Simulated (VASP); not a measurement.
# Co3O4 with optB86b-vdW + U: from relaxation to properties, part 3 of 6

What structure and properties does optB86b-vdW + U give Co3O4, and how near are they to the measured ones? The start is a cell from a database of measured crystal structures.

VASP 6.6.1; optB86b-vdW, DFT+U (Co d 5 eV), spin-polarised from a ferromagnetic start; plane waves and PAW (Co, O).

Still holding for the runs below: The magnetic state follows from one typed start and may not be the lowest. Experiment finds antiferromagnetic order in this phase (below 30 K, arxiv:0811.1386), so this ferromagnetic run describes another state.

So far, gap on the k-mesh (eV): step 2 (relaxing cell and atoms (optB86b-vdW + U)) 0.138. The relaxed cell has a = 8.344 Å (conventional setting).

The database entry behind the starting cell differs from later determinations by our own check (0.1 to 0.3 % short, probably kX units), so it need not match the best structure at ambient conditions.

## (3) Second relaxation

A relaxation keeps the plane waves of the cell it began with, so it is repeated from the new cell, on a basis made for it.

INCAR reads:

```
SYSTEM = Co3O4
PREC = Accurate
ENCUT = 520
EDIFF = 1E-06
NELM = 100
ISMEAR = 0
SIGMA = 0.05
LREAL = .FALSE.
ALGO = Normal
GGA = MK
AGGAC = 0
LUSE_VDW = .TRUE.
PARAM1 = 0.1234
PARAM2 = 1
LASPH = .TRUE.
NBANDS = 79
ISPIN = 2
MAGMOM = 2 2 2 2 2 2 0 0 0 0 0 0 0 0
LDAU = .TRUE.
LDAUTYPE = 2
LDAUL = 2 -1
LDAUU = 5 0
LDAUJ = 0 0
LDAUPRINT = 1
LMAXMIX = 4
LORBIT = 11
LWAVE = .FALSE.
LCHARG = .FALSE.
KPAR = 8
IBRION = 2
NSW = 60
ISIF = 3
EDIFFG = -0.01
```

POSCAR reads:

```
Co3O4
1.0
    0.0000000000      4.1721321912      4.1721321912
    4.1721321912      0.0000000000      4.1721321912
    4.1721321912      4.1721321912      0.0000000000
Co O
6 8
Direct
    0.6250000000      0.6250000000      0.6250000000
    0.1250000000      0.6250000000      0.6250000000
    0.6250000000      0.6250000000      0.1250000000
    0.6250000000      0.1250000000      0.6250000000
    0.0000000000      0.0000000000      0.0000000000
    0.2500000000      0.2500000000      0.2500000000
    0.3850191818      0.3850191818      0.3850191818
    0.4050575455      0.8649808182      0.8649808182
    0.3850191818      0.3850191818      0.8449424545
    0.8649808182      0.4050575455      0.8649808182
    0.8449424545      0.3850191818      0.3850191818
    0.8649808182      0.8649808182      0.8649808182
    0.3850191818      0.8449424545      0.3850191818
    0.8649808182      0.8649808182      0.4050575455
```

KPOINTS reads:

```
Automatic mesh
0
Gamma
5 5 5
0 0 0
```

PAW data sets: Co and O (PBE family, release 64).

Launch:

```
$ mpirun -np 8 vasp_std
```

The log of the run:

```text
[banner, memory and clock lines left out]
running    8 mpi-ranks, on    1 nodes
 distrk:  each k-point on    1 cores,    8 groups
 distr:  one band on    1 cores,    1 groups

 POSCAR found type information on POSCAR CoO
 POSCAR found :  2 types and      14 ions
 [... a notice as in an earlier step ...]

 [... a notice as in an earlier step ...]

 [... a notice as in an earlier step ...]

 LDA part: xc-table for (Slater+PW92), standard interpolation
 POSCAR, INCAR and KPOINTS ok, starting setup
 FFT: planning ... GRIDC
 FFT: planning ... GRID_SOFT
 FFT: planning ... GRID
 WAVECAR not read
 entering main loop
       N       E                     dE             d eps       ncg     rms          rms(c)
DAV:   1     0.121959193969E+04    0.12196E+04   -0.44413E+04  3160   0.157E+03
DAV:   2     0.153556018391E+03   -0.10660E+04   -0.95391E+03  3176   0.411E+02
DAV:   3    -0.540234724490E+02   -0.20758E+03   -0.18557E+03  3354   0.188E+02
DAV:   4    -0.670391123493E+02   -0.13016E+02   -0.12795E+02  3689   0.513E+01
DAV:   5    -0.672753358930E+02   -0.23622E+00   -0.23578E+00  3693   0.700E+00    0.604E+01
DAV:   6    -0.570118838247E+02    0.10263E+02   -0.13732E+02  4588   0.149E+02    0.903E+01
DAV:   7    -0.558586043024E+02    0.11533E+01   -0.10087E+02  4021   0.119E+02    0.628E+01
DAV:   8    -0.473699353657E+02    0.84887E+01   -0.27741E+01  4224   0.748E+01    0.325E+01
DAV:   9    -0.513104523174E+02   -0.39405E+01   -0.56019E+00  4054   0.474E+01    0.178E+01
DAV:  10    -0.518749043661E+02   -0.56445E+00   -0.40612E+00  4726   0.336E+01    0.761E+00
DAV:  11    -0.531722670384E+02   -0.12974E+01   -0.19039E+00  4144   0.176E+01    0.588E+00
DAV:  12    -0.531322814267E+02    0.39986E-01   -0.74076E-01  4088   0.114E+01    0.179E+00
DAV:  13    -0.532126264242E+02   -0.80345E-01   -0.17370E-01  3687   0.318E+00    0.133E+00
DAV:  14    -0.532502628996E+02   -0.37636E-01   -0.30629E-02  4355   0.143E+00    0.826E-01
DAV:  15    -0.532659082500E+02   -0.15645E-01   -0.15256E-02  4439   0.103E+00    0.275E-01
DAV:  16    -0.532693244854E+02   -0.34162E-02   -0.70928E-03  4181   0.573E-01    0.166E-01
DAV:  17    -0.532694947533E+02   -0.17027E-03   -0.23511E-03  3652   0.402E-01    0.122E-01
DAV:  18    -0.532695833344E+02   -0.88581E-04   -0.28682E-04  3977   0.111E-01    0.864E-02
DAV:  19    -0.532695330143E+02    0.50320E-04   -0.73265E-05  4356   0.986E-02    0.505E-02
DAV:  20    -0.532695824258E+02   -0.49412E-04   -0.22086E-05  4517   0.750E-02    0.258E-02
DAV:  21    -0.532695946301E+02   -0.12204E-04   -0.10982E-05  4555   0.375E-02    0.116E-02
DAV:  22    -0.532695952373E+02   -0.60724E-06   -0.40117E-06  3347   0.170E-02
   1 F= -.53269595E+02 E0= -.53269556E+02  d E =-.532696E+02  mag=    21.9993
 curvature:   0.00 expect dE= 0.000E+00 dE for cont linesearch  0.000E+00
 trial: gam= 0.00000 g(F)=  0.333E-04 g(S)=  0.107E-03 ort = 0.000E+00 (trialstep = 0.100E+01)
 search vector abs. value=  0.140E-03
 reached required accuracy - stopping structural energy minimisation
```

It took 4.3 min on 8 MPI ranks of Intel Xeon 6975P-C (Granite Rapids), shared host; peak memory 8.4 GiB.

OUTCAR, selected parts (step 3):

```text
  LATTYP: Found a face centered cubic cell.
 ALAT       =     8.3442643824

 Found     10 irreducible k-points:

   dimension x,y,z NGX =    48 NGY =   48 NGZ =   48
   dimension x,y,z NGXF=    96 NGYF=   96 NGZF=   96

   ENCUT  =  520.0 eV  38.22 Ry    6.18 a.u.  10.97 10.97 10.97*2*pi/ulx,y,z

   NELECT =     102.0000    total number of electrons

atom =   1  type =  1  l = 2

 onsite density matrix

spin component  1

  0.9840 -0.0007 -0.0032 -0.0007 -0.0000
 -0.0007  0.9840  0.0016 -0.0007 -0.0028
 -0.0032  0.0016  1.0566  0.0016 -0.0000
 -0.0007 -0.0007  0.0016  0.9840  0.0028
 -0.0000 -0.0028 -0.0000  0.0028  1.0566

spin component  2

  0.3861  0.2920  0.0471  0.2920  0.0000
  0.2920  0.3861 -0.0236  0.2920  0.0408
  0.0471 -0.0236  0.3739 -0.0236  0.0000
  0.2920  0.2920 -0.0236  0.3861 -0.0408
  0.0000  0.0408  0.0000 -0.0408  0.3739

 occupancies and eigenvectors

  o =  0.0826  v =  0.0000  0.0000  0.0000  0.0000  0.0000 -0.7242  0.0658  0.1757  0.6584  0.0830      0.0000  0.0000  0.0000  0.0000  0.0000  0.0000  0.0000  0.0000  0.0000  0.0000
  o =  0.0826  v =  0.0000  0.0000  0.0000  0.0000  0.0000 -0.3421  0.7982  0.0830 -0.4561 -0.1757      0.0000  0.0000  0.0000  0.0000  0.0000  0.0000  0.0000  0.0000  0.0000  0.0000
  o =  0.3853  v =  0.0000  0.0000  0.0000  0.0000  0.0000 -0.0009  0.1379 -0.0058 -0.1369  0.9809      0.0000  0.0000  0.0000  0.0000  0.0000  0.0000  0.0000  0.0000  0.0000  0.0000
  o =  0.3853  v =  0.0000  0.0000  0.0000  0.0000  0.0000 -0.1586  0.0785 -0.9809  0.0801 -0.0058      0.0000  0.0000  0.0000  0.0000  0.0000  0.0000  0.0000  0.0000  0.0000  0.0000
  o =  0.9701  v =  0.0000  0.0000  0.0000  0.0000  0.0000  0.5774  0.5774 -0.0000  0.5774 -0.0000      0.0000  0.0000  0.0000  0.0000  0.0000  0.0000  0.0000  0.0000  0.0000  0.0000
  o =  0.9827  v =  0.5774  0.5774 -0.0000  0.5774 -0.0000  0.0000  0.0000  0.0000  0.0000  0.0000      0.0000  0.0000  0.0000  0.0000  0.0000  0.0000  0.0000  0.0000  0.0000  0.0000
  o =  0.9845  v = -0.1397  0.7655 -0.0093 -0.6258  0.0535  0.0000  0.0000  0.0000  0.0000  0.0000      0.0000  0.0000  0.0000  0.0000  0.0000  0.0000  0.0000  0.0000  0.0000  0.0000
  o =  0.9845  v = -0.8032  0.2806 -0.0535  0.5226 -0.0093  0.0000  0.0000  0.0000  0.0000  0.0000      0.0000  0.0000  0.0000  0.0000  0.0000  0.0000  0.0000  0.0000  0.0000  0.0000
  o =  1.0568  v =  0.0006  0.0381 -0.0136 -0.0387 -0.9984  0.0000  0.0000  0.0000  0.0000  0.0000      0.0000  0.0000  0.0000  0.0000  0.0000  0.0000  0.0000  0.0000  0.0000  0.0000
  o =  1.0568  v = -0.0444  0.0227  0.9984  0.0217 -0.0136  0.0000  0.0000  0.0000  0.0000  0.0000      0.0000  0.0000  0.0000  0.0000  0.0000  0.0000  0.0000  0.0000  0.0000  0.0000

atom =   2  type =  1  l = 2

 onsite density matrix

spin component  1

  0.9840  0.0007  0.0032 -0.0007 -0.0000
  0.0007  0.9840  0.0016  0.0007 -0.0028
  0.0032  0.0016  1.0566 -0.0016  0.0000
 -0.0007  0.0007 -0.0016  0.9840 -0.0028
 -0.0000 -0.0028  0.0000 -0.0028  1.0566

spin component  2

  0.3861 -0.2920 -0.0471  0.2920  0.0000
 -0.2920  0.3861 -0.0236 -0.2920  0.0408
 -0.0471 -0.0236  0.3739  0.0236 -0.0000
  0.2920 -0.2920  0.0236  0.3861  0.0408
  0.0000  0.0408 -0.0000  0.0408  0.3739

 occupancies and eigenvectors

  o =  0.0826  v =  0.0000  0.0000  0.0000  0.0000  0.0000  0.1094 -0.6324  0.0265 -0.7418  0.1925      0.0000  0.0000  0.0000  0.0000  0.0000  0.0000  0.0000  0.0000  0.0000  0.0000
  o =  0.0826  v =  0.0000  0.0000  0.0000  0.0000  0.0000  0.7934  0.4914  0.1925 -0.3020 -0.0265      0.0000  0.0000  0.0000  0.0000  0.0000  0.0000  0.0000  0.0000  0.0000  0.0000
  o =  0.3853  v =  0.0000  0.0000  0.0000  0.0000  0.0000 -0.1579 -0.0923  0.9763  0.0656 -0.0956      0.0000  0.0000  0.0000  0.0000  0.0000  0.0000  0.0000  0.0000  0.0000  0.0000
  o =  0.3853  v =  0.0000  0.0000  0.0000  0.0000  0.0000 -0.0155  0.1290  0.0956  0.1445  0.9763      0.0000  0.0000  0.0000  0.0000  0.0000  0.0000  0.0000  0.0000  0.0000  0.0000
  o =  0.9701  v =  0.0000  0.0000  0.0000  0.0000  0.0000 -0.5774  0.5774  0.0000 -0.5774 -0.0000      0.0000  0.0000  0.0000  0.0000  0.0000  0.0000  0.0000  0.0000  0.0000  0.0000
  o =  0.9827  v = -0.5774  0.5774  0.0000 -0.5774 -0.0000  0.0000  0.0000  0.0000  0.0000  0.0000      0.0000  0.0000  0.0000  0.0000  0.0000  0.0000  0.0000  0.0000  0.0000  0.0000
  o =  0.9845  v = -0.8102 -0.3263  0.0540  0.4839  0.0061  0.0000  0.0000  0.0000  0.0000  0.0000      0.0000  0.0000  0.0000  0.0000  0.0000  0.0000  0.0000  0.0000  0.0000  0.0000
  o =  0.9845  v = -0.0910 -0.7472  0.0061 -0.6561 -0.0540  0.0000  0.0000  0.0000  0.0000  0.0000      0.0000  0.0000  0.0000  0.0000  0.0000  0.0000  0.0000  0.0000  0.0000  0.0000
  o =  1.0568  v =  0.0000 -0.0384 -0.0000 -0.0384  0.9985  0.0000  0.0000  0.0000  0.0000  0.0000      0.0000  0.0000  0.0000  0.0000  0.0000  0.0000  0.0000  0.0000  0.0000  0.0000
  o =  1.0568  v =  0.0444  0.0222  0.9985 -0.0222  0.0000  0.0000  0.0000  0.0000  0.0000  0.0000      0.0000  0.0000  0.0000  0.0000  0.0000  0.0000  0.0000  0.0000  0.0000  0.0000

atom =   3  type =  1  l = 2

 onsite density matrix

spin component  1

  0.9840  0.0007 -0.0032  0.0007 -0.0000
  0.0007  0.9840 -0.0016 -0.0007  0.0028
 -0.0032 -0.0016  1.0566 -0.0016 -0.0000
  0.0007 -0.0007 -0.0016  0.9840 -0.0028
[...]
o =  1.0025  v =  1.0000  0.0000  0.0000  0.0000  0.0000  0.0000  0.0000  0.0000  0.0000  0.0000      0.0000  0.0000  0.0000  0.0000  0.0000  0.0000  0.0000  0.0000  0.0000  0.0000
  o =  1.0025  v =  0.0000  0.1074  0.0000  0.9942 -0.0000  0.0000  0.0000  0.0000  0.0000  0.0000      0.0000  0.0000  0.0000  0.0000  0.0000  0.0000  0.0000  0.0000  0.0000  0.0000

 E-fermi :   5.0515

 spin component 1
 k-point     1 :       0.0000    0.0000    0.0000
  band No.  band energies     occupation
    ...
     58       4.8701      1.00000
     59       4.8701      1.00000
     60       4.8701      1.00000
     61       4.9808      0.97728
     62       4.9808      0.97728
     63       8.6795      0.00000
     64      12.9529      0.00000
     65      12.9529      0.00000
     66      12.9529      0.00000
     67      13.2937      0.00000
    ...

 k-point     2 :       0.2000    0.0000    0.0000
  band No.  band energies     occupation
    ...
     58       4.5556      1.00000
     59       4.7934      1.00000
     60       4.7934      1.00000
     61       4.9158      0.99994
     62       4.9158      0.99994
     63       9.2638      0.00000
     64      12.5359      0.00000
     65      13.1401      0.00000
     66      13.1401      0.00000
     67      13.5261      0.00000
    ...

 k-point     3 :       0.4000    0.0000    0.0000
  band No.  band energies     occupation
    ...
     58       4.3484      1.00000
     59       4.5907      1.00000
     60       4.5907      1.00000
     61       4.9282      0.99976
     62       4.9282      0.99976
     63      10.4672      0.00000
     64      11.7186      0.00000
     65      13.5258      0.00000
     66      13.5258      0.00000
     67      13.7858      0.00000
    ...

 k-point     4 :       0.2000    0.2000    0.0000
  band No.  band energies     occupation
    ...
     58       4.6473      1.00000
     59       4.6570      1.00000
     60       4.8252      1.00000
     61       4.8252      1.00000
     62       4.9352      0.99950
     63       9.4590      0.00000
     64      12.7110      0.00000
     65      13.1358      0.00000
     66      13.1358      0.00000
     67      13.5848      0.00000
    ...

Total vdW correction in eV:     19.7094351

  Total        0.1016936      0.1016936      0.1016936     -0.0000000      0.0000000     -0.0000000
  in kB        1.1217598      1.1217598      1.1217598     -0.0000000      0.0000000     -0.0000000
  external PRESSURE =       1.1217598 kB  Pullay stress =       0.0000000 kB

  energy-cutoff  :      520.00
  volume of cell :      145.25
      direct lattice vectors                 reciprocal lattice vectors
     0.000000000  4.172132191  4.172132191    -0.119842799  0.119842799  0.119842799
     4.172132191  0.000000000  4.172132191     0.119842799 -0.119842799  0.119842799
     4.172132191  4.172132191  0.000000000     0.119842799  0.119842799 -0.119842799

 POSITION                                       TOTAL-FORCE (eV/Angst)
 -----------------------------------------------------------------------------------
      5.21517      5.21517      5.21517        -0.000000     -0.000000     -0.000000
      5.21517      3.12910      3.12910        -0.000000     -0.000000     -0.000000
      3.12910      3.12910      5.21517        -0.000000     -0.000000     -0.000000
      3.12910      5.21517      3.12910        -0.000000     -0.000000     -0.000000
      0.00000      0.00000      0.00000        -0.000000     -0.000000     -0.000000
      2.08607      2.08607      2.08607        -0.000000     -0.000000     -0.000000
      3.21270      3.21270      3.21270         0.005363      0.005363      0.005363
      7.21763      5.29877      5.29877        -0.005363      0.005363      0.005363
      5.13156      5.13156      3.21270        -0.005363     -0.005363      0.005363
      5.29877      7.21763      5.29877         0.005363     -0.005363      0.005363
      3.21270      5.13156      5.13156         0.005363     -0.005363     -0.005363
      7.21763      7.21763      7.21763        -0.005363     -0.005363     -0.005363
      5.13156      3.21270      5.13156        -0.005363      0.005363     -0.005363
      5.29877      5.29877      7.21763         0.005363      0.005363     -0.005363
 -----------------------------------------------------------------------------------
    total drift:                               -0.000000     -0.000000      0.000000

  FREE ENERGIE OF THE ION-ELECTRON SYSTEM (eV)
  ---------------------------------------------------
  free  energy   TOTEN  =       -53.2695952373 eV

  energy  without entropy=      -53.2695168237  energy(sigma->0) =      -53.26955603

Total vdW correction in eV:     19.7094486

 total charge
# of ion       s       p       d       tot
------------------------------------------
    1        0.383   0.541   6.942   7.865
    2        0.383   0.541   6.942   7.865
    3        0.383   0.541   6.942   7.865
    4        0.383   0.541   6.942   7.865
    5        0.357   0.445   7.131   7.933
    6        0.357   0.445   7.131   7.933
    7        1.552   3.464   0.000   5.016
    8        1.552   3.464   0.000   5.016
    9        1.552   3.464   0.000   5.016
   10        1.552   3.464   0.000   5.016
   11        1.552   3.464   0.000   5.016
   12        1.552   3.464   0.000   5.016
   13        1.552   3.464   0.000   5.016
   14        1.552   3.464   0.000   5.016
--------------------------------------------------
tot         14.658  30.763  42.033  87.453

 magnetization (x)
# of ion       s       p       d       tot
------------------------------------------
    1        0.012   0.016   3.155   3.183
    2        0.012   0.016   3.155   3.183
    3        0.012   0.016   3.155   3.183
    4        0.012   0.016   3.155   3.183
    5        0.018   0.058   2.767   2.843
    6        0.018   0.058   2.767   2.843
    7        0.019   0.354   0.000   0.374
    8        0.019   0.354   0.000   0.374
    9        0.019   0.354   0.000   0.374
   10        0.019   0.354   0.000   0.374
   11        0.019   0.354   0.000   0.374
   12        0.019   0.354   0.000   0.374
   13        0.019   0.354   0.000   0.374
   14        0.019   0.354   0.000   0.374
--------------------------------------------------
tot          0.239   3.016  18.154  21.409

[... 5 parts as in an earlier step ...]

[... 10 further parts left out ...]
```

CONTCAR:

```
Co3O4
   1.00000000000000
     0.0000000000000000    4.1721321912000002    4.1721321912000002
     4.1721321912000002    0.0000000000000000    4.1721321912000002
     4.1721321912000002    4.1721321912000002    0.0000000000000000
  Co              O
     6     8
Direct
     0.6250000000000000    0.6250000000000000    0.6250000000000000
     0.1250000000000000    0.6250000000000000    0.6250000000000000
     0.6250000000000000    0.6250000000000000    0.1250000000000000
     0.6250000000000000    0.1250000000000000    0.6250000000000000
     0.0000000000000000    0.0000000000000000    0.0000000000000000
     0.2500000000000000    0.2500000000000000    0.2500000000000000
     0.3850191817999971    0.3850191817999971    0.3850191817999971
     0.4050575455000001    0.8649808182000029    0.8649808182000029
     0.3850191817999971    0.3850191817999971    0.8449424544999999
     0.8649808182000029    0.4050575455000001    0.8649808182000029
     0.8449424544999999    0.3850191817999971    0.3850191817999971
     0.8649808182000029    0.8649808182000029    0.8649808182000029
     0.3850191817999971    0.8449424544999999    0.3850191817999971
     0.8649808182000029    0.8649808182000029    0.4050575455000001
```

Little changed from the start: no atom moved by 0.005 Å and no cell edge by 0.1 %.

This step gave:

```yaml
free_energy_toten: -53.2696 eV
pressure: 0.1122 GPa
scf_cycles_over_all_ionic_steps: 22
gap_on_the_k_mesh: 0.1382 eV
least_direct_gap_on_the_k_mesh: 0.1382 eV
```

It ends with a largest force of 0.009 eV/Å and a pressure of 0.11 GPa. The volume moved by under 0.01 %: the run met its threshold at the first step.

(Part 3 of 6 ends here.)

[Lines on the potential files, build, host, timing and source positions are cut from VASP's logs without a mark.]

[Logs are printed without paths, hosts, clocks, repeated set-up lines and the standing remarks that a program may print on its own settings, such as how far it seeks lower states.]

[Hosts, paths, dates, database ids (printed as entryN), source tags and the programs' standing remarks are cut or masked in the printed files.]

[A measured line is paired with the nearest computed mode of its activity, which favours agreement.]

[In band tables of VASP the shares of atoms and orbitals are scaled to a sum of 1 inside the atoms' spheres.]
